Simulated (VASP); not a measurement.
# CaCu2O3: structure and properties in VASP, part 8 of 8

How well does r2SCAN + rVV10 reproduce what experiment finds for CaCu2O3? The cell is relaxed first, and properties follow on it. The start is a computed cell from the Materials Project.

VASP 6.6.1; r2SCAN with rVV10, no spin polarisation; plane waves and PAW (Ca_sv, Cu, O).

Still holding for the runs below: This run has no spin polarisation, although Cu can carry a moment. The k-mesh is coarse for a metal. Oxides and halides of Cu are often magnetic insulators, and a metal at this level, without U or exact exchange, may be an artefact.

So far. Step 5 (Bands along the symmetry lines (r2SCAN + rVV10)): Of the bands kept, 4 cross the Fermi level on this path. Step 6 (Density of states (r2SCAN + rVV10)): The finer mesh and the other smearing move the Fermi level by +0.03 eV from the 5×2×6 run, a small shift, which tests the Fermi level alone. Of the states within 0.3 eV of the Fermi level, the largest shares in the PAW spheres are Cu d 56 % and O p 29 %. The relaxed cell has a, b, c = 4.054, 10.231, 3.458 Å (conventional setting).

## 7. Electric field gradients (r2SCAN + rVV10) (continued)

From OUTCAR (step 7):

```text
   NELECT =     100.0000    total number of electrons

 E-fermi :   4.2753

 k-point     1 :       0.0000    0.0000    0.0000
  band No.  band energies     occupation
    ...
     48       2.8850      2.00000
     49       3.0180      2.00000
     50       3.2546      2.00000
     51       3.3104      2.00000
     52       3.3137      2.00000
     53       6.7056      0.00000
     54       8.0187      0.00000
     55       9.0170      0.00000
     56       9.1028      0.00000
     57       9.7343      0.00000
    ...

  Total       -0.0950102     -0.0173136     -0.0109942      0.0000000      0.0000000      0.0000000
  in kB       -1.0615295     -0.1934412     -0.1228365      0.0000000      0.0000000      0.0000000
  external PRESSURE =      -0.4592691 kB  Pullay stress =       0.0000000 kB

 POSITION                                       TOTAL-FORCE (eV/Angst)
 -----------------------------------------------------------------------------------
      0.00000      0.00000      1.26202        -0.000000      0.000000      0.001313
      2.02689      5.11537      2.19564        -0.000000      0.000000     -0.001313
      0.00000      6.81101      0.45806        -0.000000     -0.001135      0.000774
      0.00000      3.41973      0.45806        -0.000000      0.001135      0.000774
      2.02689      8.53510      2.99960         0.000000      0.001135     -0.000774
      2.02689      1.69564      2.99960        -0.000000     -0.001135     -0.000774
      2.02689      0.00000      2.23002        -0.000000      0.000000     -0.009141
      0.00000      5.11537      1.22764        -0.000000      0.000000      0.009141
      0.00000      1.72146      3.09002        -0.000000      0.003696     -0.003678
      2.02689      6.83683      0.36764        -0.000000      0.003696      0.003678
      2.02689      3.39391      0.36764        -0.000000     -0.003696      0.003678
      0.00000      8.50928      3.09002        -0.000000     -0.003696     -0.003678
 -----------------------------------------------------------------------------------
    total drift:                                0.000000      0.000000     -0.000000

  FREE ENERGIE OF THE ION-ELECTRON SYSTEM (eV)
  ---------------------------------------------------
  free  energy   TOTEN  =      -108.8057266238 eV

  energy  without entropy=     -108.7992396034  energy(sigma->0) =     -108.80248311

 Electric field gradients after diagonalization (V/A^2)
 (convention: |V_zz| > |V_xx| > |V_yy|)
----------------------------------------------------------------------
 ion       V_xx      V_yy      V_zz     asymmetry (V_yy - V_xx)/ V_zz
----------------------------------------------------------------------
   1      14.822     1.884   -16.705       0.774
   2      14.822     1.884   -16.705       0.774
   3     -31.796    -7.508    39.303       0.618
   4     -31.796    -7.508    39.303       0.618
   5     -31.796    -7.508    39.303       0.618
   6     -31.796    -7.508    39.303       0.618
   7      94.625     1.076   -95.701       0.978
   8      94.625     1.076   -95.701       0.978
   9     -86.250    -1.045    87.295       0.976
  10     -86.250    -1.045    87.295       0.976
  11     -86.250    -1.045    87.295       0.976
  12     -86.250    -1.045    87.295       0.976
----------------------------------------------------------------------

[... 9 parts as in an earlier step ...]

[... 8 further parts left out ...]
```

This step gave:

| Quantity | Value |
| --- | --- |
| SCF cycles | 19 |
| bands | 62 |
| irreducible k-points | 24 |
| free energy (TOTEN) | -108.8057 eV |
| Fermi energy | 4.275 eV |
| pressure | -0.04593 GPa |

Electric field gradients, by row:

```
atom  Vxx (V/Å²)  Vyy (V/Å²)  Vzz (V/Å²)  asymmetry
 Ca1       14.82       1.884       -16.7      0.774
 Ca2       14.82       1.884       -16.7      0.774
 Cu3       -31.8      -7.508        39.3      0.618
 Cu4       -31.8      -7.508        39.3      0.618
 Cu5       -31.8      -7.508        39.3      0.618
 Cu6       -31.8      -7.508        39.3      0.618
  O7       94.62       1.076       -95.7      0.978
  O8       94.62       1.076       -95.7      0.978
  O9      -86.25      -1.045        87.3      0.976
 O10      -86.25      -1.045        87.3      0.976
 O11      -86.25      -1.045        87.3      0.976
 O12      -86.25      -1.045        87.3      0.976
```

The largest gradient, -95.70 V/Å², sits on O7 and like sites; times the quadrupole moment of a nucleus that has one, it gives the coupling that NMR and NQR see.

## 8. Results

```json
{
 "relaxed volume": "11.95 Å³/atom",
 "relaxed conventional cell a, b, c": "4.054, 10.231, 3.458 Å",
 "space group after relaxing, within 0.02 Å": "Pmmn (No. 59)",
 "band gap": "none, a metal",
 "DOS at the Fermi level": "3.39 states/eV/cell",
 "largest field gradient Vzz": "-95.70 V/Å² on O7"
}
```

In words: With r2SCAN + rVV10, CaCu2O3 relaxes to 11.95 Å³/atom in space group Pmmn (held by the symmetry of the run) and comes out as a metal. Bands along the symmetry lines (r2SCAN + rVV10): Of the bands kept, 4 cross the Fermi level on this path. The k-sampling is coarse for a metal, so the Fermi level, pressures and the shape of the cell carry errors. A metal found without U or exact exchange in such a compound may be an artefact of the functional and of the small cell. Magnetism was not tested. No search among competing phases was made, and a listed structure need not be the one stable at ambient conditions. All values are for a static lattice at zero temperature.

Comparison with the measured values:

| quantity | measured | r2SCAN with rVV10 |
| --- | --- | --- |
| lattice constant a (our axis b, matched by order of length) (Å) | 9.9491 | 10.231 (+2.8 %) |
| lattice constant b (our axis a, matched by order of length) (Å) | 4.0775 | 4.054 (-0.6 %) |
| lattice constant c (Å) | 3.4604 | 3.458 (-0.1 %) |

Measured values from arxiv:cond-mat/0009158 (2000).

How well it matches: The lattice constant a is off by +2.8 %. The lattice constant b is off by -0.6 %. The lattice constant c is off by -0.1 %. The magnetic state of these runs (no moments) need not be that of the sample, so the match is not graded. Zero-point motion and thermal expansion (measured at up to 10 K) are not in the computed lattice constants.

Wall times in the study that this comes from, which may hold more runs than are used here (VASP, r2SCAN+rVV10, CaCu2O3, 12 atoms, cutoff 520 eV), all on 8 MPI ranks of Intel Xeon 6975P-C (Granite Rapids), shared host:

| run | k-mesh | wall time |
| --- | --- | --- |
| cell relaxation | 5×2×5 | 25 min |
| cell relaxation | 5×2×6 | 1.8 min |
| SCF | 5×2×6 | 85 s |
| SCF and bands | 5×2×6 | 5.2 min |
| SCF and DOS | 7×3×8 | 4.2 min |
| SCF and field gradients | 5×2×6 | 2.1 min |

[Lines on the potential files, build, host, timing and source positions are cut from VASP's logs without a mark.]

[Logs are printed without paths, hosts, clocks, repeated set-up lines and the standing remarks that a program may print on its own settings, such as how far it seeks lower states.]

[Hosts, paths, dates, database ids (printed as entryN), source tags and the programs' standing remarks are cut or masked in the printed files.]

[A measured line is paired with the nearest computed mode of its activity, which favours agreement.]

[In band tables of VASP the shares of atoms and orbitals are scaled to a sum of 1 inside the atoms' spheres.]
